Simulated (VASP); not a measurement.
# YbPb (P4/mmm) in VASP: single point with PBE

Aim: the single point of YbPb with PBE.

All numbers are computed with VASP 6.6.1; they aren't measurements. Logs are shortened: lines on timing, memory, paths and dates and some standing lists are left out, and cuts for length are marked.

## (1) The structure

Symmetry: P4/mmm, No. 123, tetragonal system. Conventional cell: a = 3.611 Å, b = 3.611 Å, c = 4.501 Å, α = 90.00°, β = 90.00°, γ = 90.00°. Around Yb (site symmetry 4/mmm) lie 8 Pb at 3.40 Å and 4 Yb at 3.61 Å. Pb (site symmetry 4/mmm) is surrounded by 8 Yb at 3.40 Å and 4 Pb at 3.61 Å.

## (2) Single point, PBE

The input, INCAR:

```
SYSTEM = YbPb
PREC = Accurate
ENCUT = 520
EDIFF = 1E-6
ISMEAR = 0
SIGMA = 0.1
LREAL = .False.
LASPH = .True.
NELM = 100
ALGO = Fast
ISIF = 2
LWAVE = .False.
LCHARG = .False.
GGA = PE
NBANDS = 26
```

The input, KPOINTS:

```
Automatic mesh
0
Gamma
  16 16 12
  0 0 0
```

The input, POSCAR:

```
YbPb
1.0
    3.6113308890      0.0000000000      0.0000000000
    0.0000000000      3.6113308890      0.0000000000
    0.0000000000      0.0000000000      4.5012400284
Yb Pb
1 1
Direct
    0.5000000000      0.5000000000      0.5000000000
    0.0000000000      0.0000000000      0.0000000000
```

Potentials or basis: VASP PAW PBE potentials, release 64 (Yb, Pb_d).

On the command line:

```sh
$ cat potpaw_PBE.64/Yb/POTCAR potpaw_PBE.64/Pb_d/POTCAR > POTCAR
$ mpirun -np 1 vasp_std > vasp.out
```

OUTCAR:

```text
SYSTEM = YbPb
   PREC = Accurate
   ENCUT = 520
   EDIFF = 1E-6
   ISMEAR = 0
   LREAL = .False.
   LASPH = .True.
   NELM = 100
   ISIF = 2
   GGA = PE

 ion  position               nearest neighbor table
   1  0.500  0.500  0.500-   2 3.40   2 3.40   2 3.40   2 3.40   2 3.40   2 3.40   2 3.40   2 3.40

   2  0.000  0.000  0.000-   1 3.40   1 3.40   1 3.40   1 3.40   1 3.40   1 3.40   1 3.40   1 3.40

  LATTYP: Found a simple tetragonal cell.
 ALAT       =     3.6113308890
 C/A-ratio  =     1.2464213795

  Lattice vectors:

 A1 = (   3.6113308890,   0.0000000000,   0.0000000000)
 A2 = (   0.0000000000,   3.6113308890,   0.0000000000)
 A3 = (   0.0000000000,   0.0000000000,   4.5012400284)

Analysis of symmetry for initial positions (statically):
=====================================================================
 Subroutine PRICEL returns:
 Original cell was already a primitive cell.

 Routine SETGRP: Setting up the symmetry group for a
 simple tetragonal supercell.

 Subroutine GETGRP returns: Found 16 space group operations
 (whereof 16 operations were pure point group operations)
 out of a pool of 16 trial point group operations.

The static configuration has the point symmetry D_4h.

Analysis of symmetry for dynamics (positions and initial velocities):
=====================================================================
 Subroutine PRICEL returns:
 Original cell was already a primitive cell.

 Routine SETGRP: Setting up the symmetry group for a
 simple tetragonal supercell.

 Subroutine GETGRP returns: Found 16 space group operations
 (whereof 16 operations were pure point group operations)
 out of a pool of 16 trial point group operations.

The dynamic configuration has the point symmetry D_4h.

 Subroutine INISYM returns: Found 16 space group operations
 (whereof 16 operations are pure point group operations),
 and found     1 'primitive' translations

----------------------------------------------------------------------------------------

                                     Primitive cell

  volume of cell :      58.7039

  direct lattice vectors                    reciprocal lattice vectors
     3.611330889  0.000000000  0.000000000     0.276906224  0.000000000  0.000000000
     0.000000000  3.611330889  0.000000000     0.000000000  0.276906224  0.000000000
     0.000000000  0.000000000  4.501240028     0.000000000  0.000000000  0.222161003

  length of vectors
     3.611330889  3.611330889  4.501240028     0.276906224  0.276906224  0.222161003

  position of ions in fractional coordinates (direct lattice)
     0.500000000  0.500000000  0.500000000
     0.000000000  0.000000000  0.000000000

  ion indices of the primitive-cell ions
   primitive index   ion index
                 1           1
                 2           2

----------------------------------------------------------------------------------------

 KPOINTS: Automatic mesh

Automatic generation of k-mesh.
 Grid dimensions read from file:
 generate k-points for:   16   16   12

 Generating k-lattice:

  Cartesian coordinates                     Fractional coordinates (reciprocal lattice)
     0.017306639  0.000000000  0.000000000     0.062500000  0.000000000  0.000000000
     0.000000000  0.017306639  0.000000000     0.000000000  0.062500000  0.000000000
     0.000000000  0.000000000  0.018513417     0.000000000  0.000000000  0.083333333

  Length of vectors
     0.017306639  0.017306639  0.018513417

  Shift w.r.t. Gamma in fractional coordinates (k-lattice)
     0.000000000  0.000000000  0.000000000

 Subroutine IBZKPT returns following result:
 ===========================================

 Found    315 irreducible k-points:

 Following reciprocal coordinates:
            Coordinates               Weight
  0.000000  0.000000  0.000000      1.000000
  0.062500  0.000000  0.000000      4.000000
  0.125000  0.000000  0.000000      4.000000
  0.187500  0.000000  0.000000      4.000000
  0.250000  0.000000  0.000000      4.000000
  0.312500  0.000000  0.000000      4.000000
[... 16 lines left out ...]
  0.437500  0.125000  0.000000      8.000000
  0.500000  0.125000  0.000000      4.000000
 [... further k-points ...]
   k-points           NKPTS =    315   k-points in BZ     NKDIM =    315   number of bands    NBANDS=     26
   number of dos      NEDOS =    301   number of ions     NIONS =      2
   total plane-waves  NPLWV =  28224
   dimension x,y,z NGX =    28 NGY =   28 NGZ =   36
   dimension x,y,z NGXF=    56 NGYF=   56 NGZF=   72
   ions per type =               1   1
   NGX,Y,Z   is equivalent  to a cutoff of  12.89, 12.89, 13.30 a.u.
   NGXF,Y,Z  is equivalent  to a cutoff of  25.78, 25.78, 26.59 a.u.
 SYSTEM =  YbPb
   PREC   = accura    normal or accurate (medium, high low for compatibility)
   ISTART =      0    job   : 0-new  1-cont  2-samecut
   ICHARG =      2    charge: 1-file 2-atom 10-const
   ISPIN  =      1    spin polarized calculation?
   LNONCOLLINEAR =      F non collinear calculations
   LSORBIT =      F    spin-orbit coupling
   LASPH  =      T    aspherical Exc in radial PAW
   ENCUT  =  520.0 eV  38.22 Ry    6.18 a.u.   6.71  6.71  8.37*2*pi/ulx,y,z
   NELM   =    100;   NELMIN=  2; NELMDL= -5     # of ELM steps
   EDIFF  = 0.1E-05   stopping-criterion for ELM
   LREAL  =      F    real-space projection
   EDIFFG = 0.1E-04   stopping-criterion for IOM
   NSW    =      0    number of steps for IOM
   IBRION =     -1    ionic relax: 0-MD 1-quasi-New 2-CG
   NFREE  =      0    steps in history (QN), initial steepest desc. (CG)
   ISIF   =      2    stress and relaxation
   ISYM   =      2    0-nonsym 1-usesym 2-fastsym
   POTIM  = 0.5000    time-step for ionic-motion
   TEBEG  =    0.0;   TEEND  =   0.0 temperature during run
   PSTRESS=    0.0 pullay stress
   NELECT =      38.0000    total number of electrons
   NUPDOWN=      -1.0000    fix difference up-down
   EMIN   =  10.00;   EMAX   =-10.00  energy-range for DOS
   EFERMI =   0.00;   METHOD = LEGACY
   ISMEAR =     0;   SIGMA  =   0.10  broadening in eV -4-tet -1-fermi 0-gaus
   EFERMI_NEDOS =   21; number of points for ismear=-14 and -15
   IALGO  =     68    algorithm
   IMIX   =      4    mixing-type and parameters
     AMIX     =   0.40;   BMIX     =  1.00
     AMIX_MAG =   1.60;   BMIX_MAG =  1.00
  volume/ion in A,a.u.               =      29.35       198.08
  Fermi-wavevector in a.u.,A,eV,Ry     =   1.416165  2.676163 27.286792  2.005523
  Thomas-Fermi vector in A             =   2.537528
   LORBIT       =      0    0 simple, 1 ext, 2 COOP (PROOUT), +10 PAW based schemes
   GGA     = PE    functional components
   LHFCALC =     F    Hartree Fock is set to
   AEXX    =    0.0000 exact exchange contribution
   IVDW    =     0    specifies the selected vdW correction
   LEPSILON=     F    determine dielectric tensor
   LRPA    =     F    only Hartree local field effects (RPA)
 non-spin polarized calculation
 RMM-DIIS sequential band-by-band and
 Gauss-broadening in eV      SIGMA  =   0.10
  energy-cutoff  :      520.00
  volume of cell :       58.70
 maximum number of plane-waves:      1600
 NGX is ok and might be reduce to    28
   NGX = 13   NGY = 13   NGZ = 17

 number of electron      37.9999992 magnetization

 Free energy of the ion-electron system (eV)
  ---------------------------------------------------
  ext. energy  EPLUGINS =         0.00000000
  ---------------------------------------------------
  free energy    TOTEN  =        -8.07956109 eV

  energy without entropy =       -8.07229978  energy(sigma->0) =       -8.07593044

 E-fermi :   4.9235     XC(G=0): -10.3315

 val. band max:        4.9195778773   @ k =   0.3125   0.1875   0.0000
 cond. band min:       4.9273721596   @ k =   0.1875   0.1875   0.0000
 fundamental gap:      0.0077942823
 Fermi energy:         4.9235390341

 k-point     1 :       0.0000    0.0000    0.0000
  band No.  band energies     occupation
      1     -46.7983      2.00000
      2     -19.1557      2.00000
      3     -19.0679      2.00000
      4     -19.0679      2.00000
      5     -11.8231      2.00000
      6     -11.6755      2.00000
[... 18 lines left out ...]
     25       9.6155      0.00000
     26      10.7337      0.00000

 k-point     2 :       0.0625    0.0000    0.0000
  band No.  band energies     occupation
      1     -46.7980      2.00000
      2     -19.1549      2.00000
      3     -19.0775      2.00000
      4     -19.0672      2.00000
      5     -11.8176      2.00000
      6     -11.6728      2.00000
[... 18 lines left out ...]
     25       9.6196      0.00000
     26      10.7477      0.00000

 k-point     3 :       0.1250    0.0000    0.0000
  band No.  band energies     occupation
      1     -46.7972      2.00000
      2     -19.1524      2.00000
      3     -19.1047      2.00000
      4     -19.0651      2.00000
      5     -11.8028      2.00000
      6     -11.6642      2.00000
[... 18 lines left out ...]
     25      10.0652      0.00000
     26      10.8085      0.00000

 k-point     4 :       0.1875    0.0000    0.0000
  band No.  band energies     occupation
      1     -46.7958      2.00000
      2     -19.1488      2.00000
      3     -19.1450      2.00000
      4     -19.0618      2.00000
      5     -11.7833      2.00000
      6     -11.6488      2.00000
[... 18 lines left out ...]
     25      10.7219      0.00000
     26      10.9594      0.00000
[... 496 lines left out ...]
      1     -46.7903      2.00000
      2     -19.2727      2.00000
      3     -19.1322      2.00000
      4     -19.0855      2.00000
      5     -11.7106      2.00000
      6     -11.6899      2.00000
[... 18 lines left out ...]
     25      11.3671      0.00000
     26      12.3440      0.00000

 k-point    23 :       0.4375    0.1250    0.0000
  band No.  band energies     occupation
      1     -46.7894      2.00000
      2     -19.2984      2.00000
      3     -19.1297      2.00000
      4     -19.0831      2.00000
      5     -11.7054      2.00000
      6     -11.6967      2.00000
[... 18 lines left out ...]
     25      11.7323      0.00000
     26      12.0155      0.00000

 k-point    24 :       0.5000    0.1250    0.0000
  band No.  band energies     occupation
      1     -46.7891      2.00000
      2     -19.3073      2.00000
      3     -19.1288      2.00000
      4     -19.0822      2.00000
      5     -11.7038      2.00000
      6     -11.6991      2.00000
[... 18 lines left out ...]
     25      11.7557      0.00000
     26      12.1584      0.00000

 [... further k-points ...]

------------------------ aborting loop because EDIFF is reached ----------------------------------------

  FORCE on cell =-STRESS in cart. coord.  units (eV):
  Direction    XX          YY          ZZ          XY          YZ          ZX
  --------------------------------------------------------------------------------------
  -------------------------------------------------------------------------------------
  Total       -0.0188367     -0.0188367     -0.0147683      0.0000000     -0.0000000      0.0000000
  in kB       -0.5141009     -0.5141009     -0.4030646      0.0000000     -0.0000000      0.0000000
  external PRESSURE =      -0.4770888 kB  Pullay stress =       0.0000000 kB

 VOLUME and BASIS-vectors are now :
 -----------------------------------------------------------------------------
  energy-cutoff  :      520.00
  volume of cell :       58.70
      direct lattice vectors                 reciprocal lattice vectors
     3.611330889  0.000000000  0.000000000     0.276906224  0.000000000  0.000000000
     0.000000000  3.611330889  0.000000000     0.000000000  0.276906224  0.000000000
     0.000000000  0.000000000  4.501240028     0.000000000  0.000000000  0.222161003

 POSITION                                       TOTAL-FORCE (eV/Angst)
 -----------------------------------------------------------------------------------
      1.80567      1.80567      2.25062         0.000000      0.000000      0.000000
      0.00000      0.00000      0.00000         0.000000      0.000000      0.000000
 -----------------------------------------------------------------------------------
    total drift:                                0.000000      0.000000      0.000000

  FREE ENERGIE OF THE ION-ELECTRON SYSTEM (eV)
  ---------------------------------------------------
  free  energy   TOTEN  =        -8.0795610937 eV

  energy  without entropy=       -8.0722997836  energy(sigma->0) =       -8.07593044
```

It took 17 min on 1 thread of Intel Xeon 6975P-C (Granite Rapids), shared host; peak memory 0.63 GiB.

Results:

| Item | Value |
| --- | --- |
| Free energy | -8.0796 eV |
| Pressure | 0.0 GPa |
| Band gap on the k mesh | none (metal or under the smearing width) |

Caveat: without U or exact exchange the f levels are misplaced, which can shift volumes.
